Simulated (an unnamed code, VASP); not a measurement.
**BPO4 (I-4) in two plane-wave programs**

One calculation is typed for both programs; each brings its own data sets. How far apart do they land? The cell is taken from a series of runs on this material, whose earlier steps may have relaxed, scaled, displaced or heated it; both programs get it as it stands.

Program: the unnamed code. Level of theory: plane waves, with VASP 6.6.1 beside it; r2SCAN. Results are calculated unless marked as measured.

**1. Set-up**

Symmetry: I-4, No. 82, tetragonal system. Conventional cell: a = 4.344 Å, b = 4.344 Å, c = 6.654 Å, α = 90.00°, β = 90.00°, γ = 90.00°. B has 4 O at 1.46 Å nearest. P has 4 O at 1.53 Å nearest. Nearest to O lie 1 B at 1.46 Å and 1 P at 1.53 Å. Farther neighbours and most contacts between anions are not listed.

As a file:

```xyz
6
Lattice="-2.1719 2.1719 3.3268 2.1719 -2.1719 3.3268 2.1719 2.1719 -3.3268" Properties=species:S:1:pos:R:3 pbc="T T T"
B     2.1719    0.0000    1.6634
P     0.0000    0.0000    0.0000
O     1.1213    0.6023    0.8429
O     0.6023    3.2225   -0.8429
O     1.0506    1.5696    4.1697
O     1.5696   -1.0506    2.4839
```

**2. VASP: relaxation of cell and atoms, r2SCAN**

The relaxed volume is the usual yardstick between codes: in a stiff, nearly cubic crystal its relative difference is about their pressure difference at one cell divided by the bulk modulus.

Lines of VASP's logs that name or quote its potential files are left out.

Contents of INCAR:

```
SYSTEM = BPO4
PREC = Accurate
ENCUT = 660
EDIFF = 1E-07
NELM = 120
ISMEAR = -1
SIGMA = 0.01
LREAL = .FALSE.
ALGO = Normal
METAGGA = R2SCAN
LASPH = .TRUE.
NBANDS = 22
LORBIT = 11
LWAVE = .FALSE.
LCHARG = .FALSE.
ISIF = 3
IBRION = 2
NSW = 80
EDIFFG = -0.005
GGA_COMPAT = .FALSE.
NELMIN = 4
EFERMI = MIDGAP
LMIXTAU = .TRUE.
KPAR = 2
```

Contents of POSCAR:

```
BPO4
1.0
   -2.1719220000      2.1719220000      3.3267980000
    2.1719220000     -2.1719220000      3.3267980000
    2.1719220000      2.1719220000     -3.3267980000
B P O
1 1 4
Direct
    0.2500000000      0.7500000000      0.5000000000
    0.0000000000      0.0000000000      0.0000000000
    0.2653444132      0.3848201587      0.3967960175
    0.6151798413      0.0119758589      0.8805242546
    0.9880241411      0.8685483957      0.6032039825
    0.1314516043      0.7346555868      0.1194757454
```

Contents of KPOINTS:

```
Automatic mesh
0
Gamma
9 9 9
0 0 0
```

The projector-augmented-wave data sets are B, P and O (PBE family, release 64).

The run is started by

```sh
mpirun -np 2 vasp_std
```

Numbers of over 12 decimals in the logs are rounded to 6 here.

Log:

```text
[banner, memory and clock lines left out]
running    2 mpi-ranks, on    1 nodes
 distrk:  each k-point on    1 cores,    2 groups
 distr:  one band on    1 cores,    1 groups

 POSCAR found type information on POSCAR B P O
 POSCAR found :  3 types and       6 ions
|                                                                             |
|               ----> ADVICE to this user running VASP <----                  |
|                                                                             |
|     You enforced a specific xc type in the INCAR file but a different       |
|     [... a line on the potential file left out ...]
|     I HOPE YOU KNOW WHAT YOU ARE DOING!                                     |
|                                                                             |

 LDA part: xc-table for (None), standard interpolation
 POSCAR, INCAR and KPOINTS ok, starting setup
 FFT: planning ... GRIDC
 FFT: planning ... GRID_SOFT
 FFT: planning ... GRID
 WAVECAR not read
 entering main loop
       N       E                     dE             d eps       ncg     rms          rms(c)
DAV:   1     0.194684169729E+03    0.19468E+03   -0.20396E+04  4620   0.168E+03
DAV:   2    -0.586743382093E+02   -0.25336E+03   -0.24426E+03  6292   0.350E+02
DAV:   3    -0.698416869817E+02   -0.11167E+02   -0.11125E+02  5874   0.763E+01
DAV:   4    -0.699444003354E+02   -0.10271E+00   -0.10265E+00  5682   0.809E+00
DAV:   5    -0.699457411722E+02   -0.13408E-02   -0.13407E-02  5856   0.919E-01    0.250E+01
DAV:   6    -0.562653060874E+02    0.13680E+02   -0.79760E+00  5664   0.187E+01    0.135E+01
DAV:   7    -0.554609419983E+02    0.80436E+00   -0.27949E+00  5862   0.147E+01    0.315E+00
DAV:   8    -0.583413204339E+02   -0.28804E+01   -0.10796E+00  5238   0.962E+00    0.165E+00
DAV:   9    -0.542078316146E+02    0.41335E+01   -0.93010E-01  5196   0.719E+00    0.983E-01
DAV:  10    -0.549870179736E+02   -0.77919E+00   -0.18076E-01  4812   0.375E+00    0.556E-01
DAV:  11    -0.551487242212E+02   -0.16171E+00   -0.43147E-02  5568   0.211E+00    0.326E-01
DAV:  12    -0.552680308581E+02   -0.11931E+00   -0.26440E-02  4644   0.181E+00    0.133E-01
DAV:  13    -0.552793343511E+02   -0.11303E-01   -0.50597E-03  5868   0.699E-01    0.680E-02
DAV:  14    -0.552792828933E+02    0.51458E-04   -0.41662E-04  5238   0.223E-01    0.244E-02
DAV:  15    -0.552792955721E+02   -0.12679E-04   -0.87892E-05  5238   0.110E-01    0.599E-03
DAV:  16    -0.552793589609E+02   -0.63389E-04   -0.31999E-05  5058   0.641E-02    0.377E-03
DAV:  17    -0.552793579443E+02    0.10166E-05   -0.35208E-06  5850   0.192E-02    0.928E-04
DAV:  18    -0.552793598058E+02   -0.18615E-05   -0.10728E-06  5160   0.130E-02    0.120E-03
DAV:  19    -0.552793598001E+02    0.57380E-08   -0.25256E-07  4402   0.605E-03
   1 F= -.55279360E+02 E0= -.55279360E+02  d E =-.552794E+02
[...]
2 F= -.55279387E+02 E0= -.55279387E+02  d E =-.267069E-04
[...]
3 F= -.55279389E+02 E0= -.55279389E+02  d E =-.289033E-04
[...]
4 F= -.55279403E+02 E0= -.55279403E+02  d E =-.144582E-04
[...]
5 F= -.55279406E+02 E0= -.55279406E+02  d E =-.177453E-04
[...]
6 F= -.55279407E+02 E0= -.55279407E+02  d E =-.178022E-04
 curvature:  -0.87 expect dE=-0.548E-05 dE for cont linesearch -0.132E-07
 trial: gam= 0.06217 g(F)=  0.600E-05 g(S)=  0.323E-06 ort = 0.123E-05 (trialstep = 0.516E+00)
 search vector abs. value=  0.686E-05
 bond charge predicted
       N       E                     dE             d eps       ncg     rms          rms(c)
DAV:   1    -0.552794085644E+02   -0.20543E-05   -0.50644E-04  4620   0.177E-01    0.986E-03
DAV:   2    -0.552794093063E+02   -0.74196E-06   -0.10532E-05  5874   0.252E-02    0.308E-03
DAV:   3    -0.552794089065E+02    0.39980E-06   -0.47607E-07  3876   0.838E-03    0.140E-03
DAV:   4    -0.552794089629E+02   -0.56370E-07   -0.63970E-07  4656   0.779E-03
   7 F= -.55279409E+02 E0= -.55279409E+02  d E =-.245734E-05
 trial-energy change:   -0.000002  1 .order   -0.000003   -0.000003   -0.000002
 step:   1.2215(harm=  1.2215)  dis= 0.00029  next Energy=   -55.279410 (dE=-0.391E-05)
 reached required accuracy - stopping structural energy minimisation
```

OUTCAR, selected parts (step 2):

```text
ion  position               nearest neighbor table
   1  0.250  0.750  0.500-   3 1.46   4 1.46   6 1.46   5 1.46
   2  0.000  0.000  0.000-   6 1.53   5 1.53   3 1.53   4 1.53
   3  0.265  0.385  0.397-   1 1.46   2 1.53
   4  0.615  0.012  0.881-   1 1.46   2 1.53
   5  0.988  0.869  0.603-   1 1.46   2 1.53
   6  0.131  0.735  0.119-   1 1.46   2 1.53

  LATTYP: Found a body centered tetragonal cell.
 ALAT       =     4.3438440000
 C/A-ratio  =     1.5317299608

 Subroutine GETGRP returns: Found  4 space group operations
 (whereof  4 operations were pure point group operations)

The static configuration has the point symmetry S_4 .

 Found    105 irreducible k-points:

   k-points           NKPTS =    105   k-points in BZ     NKDIM =    105   number of bands    NBANDS=     22

   dimension x,y,z NGX =    40 NGY =   40 NGZ =   40
   dimension x,y,z NGXF=    80 NGYF=   80 NGZF=   80

   ENCUT  =  660.0 eV  48.51 Ry    6.96 a.u.   9.48  9.48  9.48*2*pi/ulx,y,z

   NELECT =      32.0000    total number of electrons

 k-points in reciprocal lattice and weights: Automatic mesh
   0.00000000  0.00000000  0.00000000       0.001
   0.11111111  0.00000000 -0.00000000       0.011
   0.22222222  0.00000000 -0.00000000       0.011
   0.33333333  0.00000000 -0.00000000       0.011
   0.44444444  0.00000000 -0.00000000       0.011
   0.11111111  0.11111111 -0.00000000       0.011
   0.22222222  0.11111111 -0.00000000       0.011
  -0.11111111 -0.22222222  0.00000000       0.011
   0.33333333  0.11111111 -0.00000000       0.011
[...]
-0.44444444  0.44444444  0.44444444       0.005
  -0.44444444 -0.44444444  0.44444444       0.003

 average (electrostatic) potential at core
       1 -32.5689       2 -91.0876       3 -76.8145       4 -76.8145       5 -76.8145
       6 -76.8145

 E-fermi :   4.4190

 k-point     1 :       0.0000    0.0000    0.0000
  band No.  band energies     occupation
    ...
     12      -0.9623      2.00000
     13      -0.9623      2.00000
     14      -0.8415      2.00000
     15       0.0685      2.00000
     16       0.0685      2.00000
     17       8.5763      0.00000
     18       9.7521      0.00000
     19      12.2060      0.00000
     20      12.2060      0.00000
     21      13.4298      0.00000
    ...

 k-point     2 :       0.1111    0.0000   -0.0000
  band No.  band energies     occupation
    ...
     12      -1.1123      2.00000
     13      -0.9610      2.00000
     14      -0.8895      2.00000
     15       0.0454      2.00000
     16       0.0975      2.00000
     17       8.8148      0.00000
     18       9.9036      0.00000
     19      12.0106      0.00000
     20      12.1657      0.00000
     21      13.3971      0.00000
    ...

 k-point     3 :       0.2222    0.0000   -0.0000
  band No.  band energies     occupation
    ...
     12      -1.3014      2.00000
     13      -0.9773      2.00000
     14      -0.8193      2.00000
     15      -0.0205      2.00000
     16       0.1697      2.00000
     17       9.3952      0.00000
     18      10.3130      0.00000
     19      11.6183      0.00000
     20      12.0934      0.00000
     21      13.3362      0.00000
    ...

  Total        0.0113121      0.0113121      0.0017302     -0.0000003      0.0000000     -0.0000000
  in kB        0.2884313      0.2884313      0.0441146     -0.0000086      0.0000000     -0.0000000
  external PRESSURE =       0.2069924 kB  Pullay stress =       0.0000000 kB

  energy-cutoff  :      660.00
  volume of cell :       62.84
      direct lattice vectors                 reciprocal lattice vectors
    -2.172073970  2.172073927  3.329690880    -0.000000002  0.230194741  0.150164090
     2.172073970 -2.172073927  3.329690880     0.230194741  0.000000002  0.150164090
     2.172073927  2.172073970 -3.329690880     0.230194739  0.230194743  0.000000000

 POSITION                                       TOTAL-FORCE (eV/Angst)
 -----------------------------------------------------------------------------------
      2.17207      0.00000      1.66485         0.000000      0.000000     -0.000000
      0.00000      0.00000      0.00000         0.000000      0.000000     -0.000000
      1.12075      0.60125      0.84424         0.003150     -0.002504     -0.001437
      0.60125      3.22340     -0.84424        -0.002504     -0.003150      0.001437
      1.05132      1.57083      4.17393        -0.003150      0.002504     -0.001437
      1.57083     -1.05132      2.48545         0.002504      0.003150      0.001437
 -----------------------------------------------------------------------------------
    total drift:                               -0.000001      0.000001      0.000000

  FREE ENERGIE OF THE ION-ELECTRON SYSTEM (eV)
  ---------------------------------------------------
  free  energy   TOTEN  =       -55.2794089629 eV

  energy  without entropy=      -55.2794089629  energy(sigma->0) =      -55.27940896

 reached required accuracy - stopping structural energy minimisation

 total charge
# of ion       s       p       d       tot
------------------------------------------
    1        0.643   1.286   0.000   1.929
    2        0.890   1.515   0.000   2.405
    3        1.561   3.736   0.000   5.297
    4        1.561   3.736   0.000   5.297
    5        1.561   3.736   0.000   5.297
    6        1.561   3.736   0.000   5.297
--------------------------------------------------
tot          7.776  17.744   0.000  25.520

[... 3 further parts left out ...]
```

CONTCAR:

```
BPO4
   1.00000000000000
    -2.1720739700259508    2.1720739268279501    3.3296908795528162
     2.1720739700259508   -2.1720739268279501    3.3296908795528162
     2.1720739268279501    2.1720739700259508   -3.3296908795528162
  B               P               O
     1     1     4
Direct
     0.2500000000000000    0.7500000000000000    0.5000000000000000
     0.0000000000000000    0.0000000000000000    0.0000000000000000
     0.2651786915370721    0.3847657339350483    0.3963953418954909
     0.6152342660649517    0.0116296080604444    0.8804129577020254
     0.9883703919395557    0.8687833496415882    0.6036046581045090
     0.1312166503584117    0.7348213084629279    0.1195870422979745
```

(Part 1 of 2 ends here.)

[Lines on the potential files, build, host, timing and source positions are cut from VASP's logs without a mark.]

[Logs are printed without paths, hosts, clocks, repeated set-up lines and the standing remarks that a program may print on its own settings, such as how far it seeks lower states.]

[Hosts, paths, dates, database ids (printed as entryN), source tags and the programs' standing remarks are cut or masked in the printed files.]

[VASP runs that did not converge can be left out without a line of their own.]
